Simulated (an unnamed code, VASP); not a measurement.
## MoSe2: VASP beside the unnamed code

One calculation is typed for both programs; each brings its own data sets and cutoff. How far apart do they land?

Calculated with the unnamed code; plane waves, with VASP 6.6.1 beside it; band structure at PBE.

The database entry behind the starting cell has ideal inner coordinates that were not refined, so it need not match the best structure at ambient conditions.

## (1) Set-up

The structure is hexagonal, space group P6_3/mmc (No. 194). Conventional cell: a = 3.288 Å, b = 3.288 Å, c = 12.900 Å, α = 90.00°, β = 90.00°, γ = 120.00°. Mo has 6 Se at 2.49 Å nearest. Nearest to Se lie 3 Mo at 2.49 Å. Farther neighbours and most contacts between anions are not listed.

As a file:

```
Mo Se
1.0
     3.28800    0.00000    0.00000
    -1.64400    2.84749    0.00000
     0.00000    0.00000   12.90000
Mo Se
2 4
Direct
  0.33333 0.66667 0.25000
  0.66667 0.33333 0.75000
  0.33333 0.66667 0.62500
  0.66667 0.33333 0.12500
  0.33333 0.66667 0.87500
  0.66667 0.33333 0.37500
```

## (2) VASP: band structure, PBE

The same path points are solved in both programs, so levels can be compared one by one.

Lines of VASP's logs that name or quote its potential files are left out.

File INCAR:

```
SYSTEM = MoSe2
PREC = Accurate
ENCUT = 370
EDIFF = 1E-08
NELM = 100
ISMEAR = 0
SIGMA = 0.01
LREAL = .FALSE.
ALGO = Normal
GGA = PE
NBANDS = 32
LASPH = .TRUE.
LORBIT = 11
LWAVE = .TRUE.
LCHARG = .FALSE.
KPAR = 4
```

File POSCAR:

```
MoSe2
1.0
    3.2880000000      0.0000000000      0.0000000000
   -1.6440000000      2.8474915276      0.0000000000
    0.0000000000      0.0000000000     12.9000000000
Mo Se
2 4
Direct
    0.3333333333      0.6666666667      0.2500000000
    0.6666666667      0.3333333333      0.7500000000
    0.3333333333      0.6666666667      0.6250000000
    0.6666666667      0.3333333333      0.1250000000
    0.3333333333      0.6666666667      0.8750000000
    0.6666666667      0.3333333333      0.3750000000
```

File KPOINTS:

```
Automatic mesh
0
Gamma
6 6 1
0 0 0
```

File KPOINTS_OPT:

```
Line mode
12
Line-mode
Reciprocal
  0.00000000   0.00000000   0.00000000 GAMMA
  0.50000000   0.00000000   0.00000000 M

  0.50000000   0.00000000   0.00000000 M
  0.33333333   0.33333333   0.00000000 K

  0.33333333   0.33333333   0.00000000 K
  0.00000000   0.00000000   0.00000000 GAMMA

  0.00000000   0.00000000   0.00000000 GAMMA
  0.00000000   0.00000000   0.50000000 A

  0.00000000   0.00000000   0.50000000 A
  0.50000000   0.00000000   0.50000000 L

  0.50000000   0.00000000   0.50000000 L
  0.33333333   0.33333333   0.50000000 H

  0.33333333   0.33333333   0.50000000 H
  0.00000000   0.00000000   0.50000000 A

  0.50000000   0.00000000   0.50000000 L
  0.50000000   0.00000000   0.00000000 M

  0.33333333   0.33333333   0.00000000 K
  0.33333333   0.33333333   0.50000000 H
```

The projector-augmented-wave data sets are Mo_sv_GW and Se_GW (PBE family, release 64).

Run with:

```
$ mpirun -np 8 vasp_std
```

Numbers of over 12 decimals in the logs are rounded to 6 here.

Output:

```text
[banner, memory and clock lines left out]
running    8 mpi-ranks, on    1 nodes
 distrk:  each k-point on    2 cores,    4 groups
 distr:  one band on    1 cores,    2 groups

 POSCAR found type information on POSCAR MoSe
 POSCAR found :  2 types and       6 ions
|                                                                             |
|           W    W    AA    RRRRR   N    N  II  N    N   GGGG   !!!           |
|           W    W   A  A   R    R  NN   N  II  NN   N  G    G  !!!           |
|           W    W  A    A  R    R  N N  N  II  N N  N  G       !!!           |
|           W WW W  AAAAAA  RRRRR   N  N N  II  N  N N  G  GGG   !            |
|           WW  WW  A    A  R   R   N   NN  II  N   NN  G    G                |
|           W    W  A    A  R    R  N    N  II  N    N   GGGG   !!!           |
|                                                                             |
|     For optimal performance we recommend to set                             |
|       NCORE = 2 up to number-of-cores-per-socket                            |
|     NCORE specifies how many cores store one orbital (NPAR=cpu/NCORE).      |
|     This setting can greatly improve the performance of VASP for DFT.       |
|     The default, NCORE=1 might be grossly inefficient on modern             |
|     multi-core architectures or massively parallel machines. Do your        |
|     Unfortunately you need to use the default for GW and RPA                |
|     calculations (for HF NCORE is supported but not extensively tested      |
|     yet).                                                                   |
|                                                                             |

 LDA part: xc-table for (Slater+PW92), standard interpolation
 POSCAR, INCAR and KPOINTS ok, starting setup
 FFT: planning ... GRIDC
 FFT: planning ... GRID_SOFT
 FFT: planning ... GRID
 WAVECAR not read
 entering main loop
       N       E                     dE             d eps       ncg     rms          rms(c)
DAV:   1     0.385347838641E+03    0.38535E+03   -0.23996E+04   520   0.120E+03
DAV:   2    -0.104019083442E+02   -0.39575E+03   -0.38753E+03   672   0.499E+02
DAV:   3    -0.450393435996E+02   -0.34637E+02   -0.34343E+02   632   0.131E+02
DAV:   4    -0.465941949603E+02   -0.15549E+01   -0.15498E+01   688   0.311E+01
DAV:   5    -0.466715544157E+02   -0.77359E-01   -0.77237E-01   704   0.593E+00    0.134E+01
DAV:   6    -0.427330981418E+02    0.39385E+01   -0.42429E+01   776   0.430E+01    0.689E+00
DAV:   7    -0.413071278414E+02    0.14260E+01   -0.98604E+00   800   0.212E+01    0.358E+00
DAV:   8    -0.412552164813E+02    0.51911E-01   -0.65659E-01   632   0.495E+00    0.748E-01
DAV:   9    -0.412603659737E+02   -0.51495E-02   -0.65545E-02   728   0.138E+00    0.349E-01
DAV:  10    -0.412592159216E+02    0.11501E-02   -0.94386E-03   784   0.854E-01    0.110E-01
DAV:  11    -0.412591730903E+02    0.42831E-04   -0.10467E-03   744   0.240E-01    0.381E-02
DAV:  12    -0.412591808518E+02   -0.77615E-05   -0.22155E-04   624   0.744E-02    0.120E-02
DAV:  13    -0.412591870117E+02   -0.61598E-05   -0.70597E-05   776   0.437E-02    0.100E-02
DAV:  14    -0.412591860658E+02    0.94588E-06   -0.12617E-05   736   0.247E-02    0.176E-03
DAV:  15    -0.412591864502E+02   -0.38442E-06   -0.12904E-06   600   0.565E-03    0.639E-04
DAV:  16    -0.412591864838E+02   -0.33629E-07   -0.21218E-07   632   0.242E-03    0.348E-04
DAV:  17    -0.412591865366E+02   -0.52757E-07   -0.24909E-08   480   0.113E-03    0.182E-04
DAV:  18    -0.412591865103E+02    0.26324E-07   -0.32240E-09   384   0.449E-04    0.525E-05
DAV:  19    -0.412591865240E+02   -0.13706E-07   -0.10963E-09   392   0.338E-04    0.159E-05
DAV:  20    -0.412591865276E+02   -0.36525E-08   -0.66993E-10   384   0.211E-04
   1 F= -.41259187E+02 E0= -.41259187E+02  d E =0.000000E+00
 Start KPOINTS_OPT (optional k-point list driver)
k-point batch [1-7\108]
       N       E                     dE             ncg
DAV:   1    -0.332963140508E+03   -0.26689E+04      528
DAV:   2    -0.336572142994E+04   -0.30328E+04      656
DAV:   3    -0.363693362550E+04   -0.27121E+03      624
DAV:   4    -0.365229529369E+04   -0.15362E+02      728
DAV:   5    -0.365297619852E+04   -0.68090E+00      688
DAV:   6    -0.365303842637E+04   -0.62228E-01      816
DAV:   7    -0.365304372291E+04   -0.52965E-02      664
DAV:   8    -0.365304461190E+04   -0.88899E-03      808
DAV:   9    -0.365304470937E+04   -0.97471E-04      640
DAV:  10    -0.365304471972E+04   -0.10356E-04      656
DAV:  11    -0.365304472090E+04   -0.11794E-05      480
DAV:  12    -0.365304472105E+04   -0.14515E-06      408
DAV:  13    -0.365304472107E+04   -0.18342E-07      392
DAV:  14    -0.365304472107E+04   -0.33579E-08      392
[...]
k-point batch [106-108\108]
       N       E                     dE             ncg
DAV:   1     0.675541087097E+04   -0.57681E+04      240
DAV:   2     0.569991761222E+04   -0.10555E+04      304
DAV:   3     0.562029048775E+04   -0.79627E+02      264
DAV:   4     0.561646329183E+04   -0.38272E+01      312
DAV:   5     0.561631589201E+04   -0.14740E+00      320
DAV:   6     0.561630927423E+04   -0.66178E-02      304
DAV:   7     0.561630877287E+04   -0.50136E-03      296
DAV:   8     0.561630872368E+04   -0.49194E-04      312
DAV:   9     0.561630872029E+04   -0.33854E-05      256
DAV:  10     0.561630872001E+04   -0.28723E-06      240
DAV:  11     0.561630871999E+04   -0.19294E-07      152
DAV:  12     0.561630871999E+04   -0.23683E-08      168
 writing wavefunctions
```

Parts of OUTCAR (step 2):

```text
ion  position               nearest neighbor table
   1  0.333  0.667  0.250-   4 2.49   6 2.49   4 2.49   6 2.49   4 2.49   6 2.49
   2  0.667  0.333  0.750-   3 2.49   5 2.49   3 2.49   5 2.49   3 2.49   5 2.49
   3  0.333  0.667  0.625-   2 2.49   2 2.49   2 2.49
   4  0.667  0.333  0.125-   1 2.49   1 2.49   1 2.49
   5  0.333  0.667  0.875-   2 2.49   2 2.49   2 2.49
   6  0.667  0.333  0.375-   1 2.49   1 2.49   1 2.49

  LATTYP: Found a hexagonal cell.
 ALAT       =     3.2880000000
 C/A-ratio  =     3.9233576642

 Subroutine GETGRP returns: Found 24 space group operations
 (whereof 12 operations were pure point group operations)

The static configuration has the point symmetry D_3d.
 The point group associated with its full space group is D_6h.

 Found      7 irreducible k-points:

   k-points           NKPTS =      7   k-points in BZ     NKDIM =      7   number of bands    NBANDS=     32

   dimension x,y,z NGX =    24 NGY =   24 NGZ =   84
   dimension x,y,z NGXF=    48 NGYF=   48 NGZF=  168

   ENCUT  =  370.0 eV  27.19 Ry    5.21 a.u.   5.16  5.16 20.23*2*pi/ulx,y,z

   NELECT =      52.0000    total number of electrons

 k-points in reciprocal lattice and weights: Automatic mesh
   0.00000000  0.00000000  0.00000000       0.028
   0.16666667  0.00000000  0.00000000       0.167
   0.33333333  0.00000000  0.00000000       0.167
   0.50000000 -0.00000000  0.00000000       0.083
   0.16666667  0.16666667  0.00000000       0.167
   0.33333333  0.16666667  0.00000000       0.333
   0.33333333  0.33333333  0.00000000       0.056

 average (electrostatic) potential at core
       1-100.6171       2-100.6171       3 -52.0799       4 -52.0799       5 -52.0799
       6 -52.0799

 E-fermi :   6.7616

 k-point     1 :       0.0000    0.0000    0.0000
  band No.  band energies     occupation
    ...
     22       4.7126      2.00000
     23       4.7126      2.00000
     24       5.4633      2.00000
     25       5.6723      2.00000
     26       6.5498      2.00000
     27       8.9553      0.00000
     28       8.9555      0.00000
     29       9.0060      0.00000
     30       9.0076      0.00000
     31       9.2580      0.00000
    ...

 k-point     2 :       0.1667    0.0000    0.0000
  band No.  band energies     occupation
    ...
     22       4.1791      2.00000
     23       4.7408      2.00000
     24       5.4331      2.00000
     25       5.7082      2.00000
     26       5.8653      2.00000
     27       8.1456      0.00000
     28       8.3995      0.00000
     29       8.6891      0.00000
     30       8.7286      0.00000
     31       8.7581      0.00000
    ...

 k-point     3 :       0.3333    0.0000    0.0000
  band No.  band energies     occupation
    ...
     22       4.7630      2.00000
     23       4.7647      2.00000
     24       4.8748      2.00000
     25       4.8748      2.00000
     26       5.0921      2.00000
     27       7.8235      0.00000
     28       8.0236      0.00000
     29       8.1848      0.00000
     30       8.5479      0.00000
     31       8.8560      0.00000
    ...

  Total        4.6670851      4.6670851      9.1742107      0.0000000     -0.0000000      0.0000000
  in kB       61.9116452     61.9116452    121.7013323      0.0000000     -0.0000000      0.0000000
  external PRESSURE =      81.8415409 kB  Pullay stress =       0.0000000 kB

  energy-cutoff  :      370.00
  volume of cell :      120.78
      direct lattice vectors                 reciprocal lattice vectors
     3.288000000  0.000000000  0.000000000     0.304136253  0.175593148  0.000000000
    -1.644000000  2.847491528  0.000000000     0.000000000  0.351186295  0.000000000
     0.000000000  0.000000000 12.900000000     0.000000000  0.000000000  0.077519380

 POSITION                                       TOTAL-FORCE (eV/Angst)
 -----------------------------------------------------------------------------------
     -0.00000      1.89833      3.22500         0.000000     -0.000000      0.000000
      1.64400      0.94916      9.67500         0.000000      0.000000      0.000000
     -0.00000      1.89833      8.06250        -0.000000     -0.000000     -1.123775
      1.64400      0.94916      1.61250        -0.000000     -0.000000     -1.123775
     -0.00000      1.89833     11.28750        -0.000000      0.000000      1.123775
      1.64400      0.94916      4.83750        -0.000000     -0.000000      1.123775
 -----------------------------------------------------------------------------------
    total drift:                               -0.000000      0.000000     -0.000000

  FREE ENERGIE OF THE ION-ELECTRON SYSTEM (eV)
  ---------------------------------------------------
  free  energy   TOTEN  =       -41.2591865276 eV

  energy  without entropy=      -41.2591865276  energy(sigma->0) =      -41.25918653

 total charge
# of ion       s       p       d       f       tot
--------------------------------------------------
    1        2.105   6.030   3.117   0.023  11.275
    2        2.105   6.030   3.117   0.023  11.275
    3        1.469   2.317   0.071   0.000   3.856
    4        1.469   2.317   0.071   0.000   3.856
    5        1.469   2.317   0.071   0.000   3.856
    6        1.469   2.317   0.071   0.000   3.856
--------------------------------------------------
tot         10.084  21.327   6.517   0.047  37.975

[... 3 further parts left out ...]
```

The run ends at a pressure of 8.18 GPa, with forces up to 1.1 eV/Å.

[end of part 1 of 2]

[Lines on the potential files, build, host, timing and source positions are cut from VASP's logs without a mark.]

[Logs are printed without paths, hosts, clocks, repeated set-up lines and the standing remarks that a program may print on its own settings, such as how far it seeks lower states.]

[Hosts, paths, dates, database ids (printed as entryN), source tags and the programs' standing remarks are cut or masked in the printed files.]
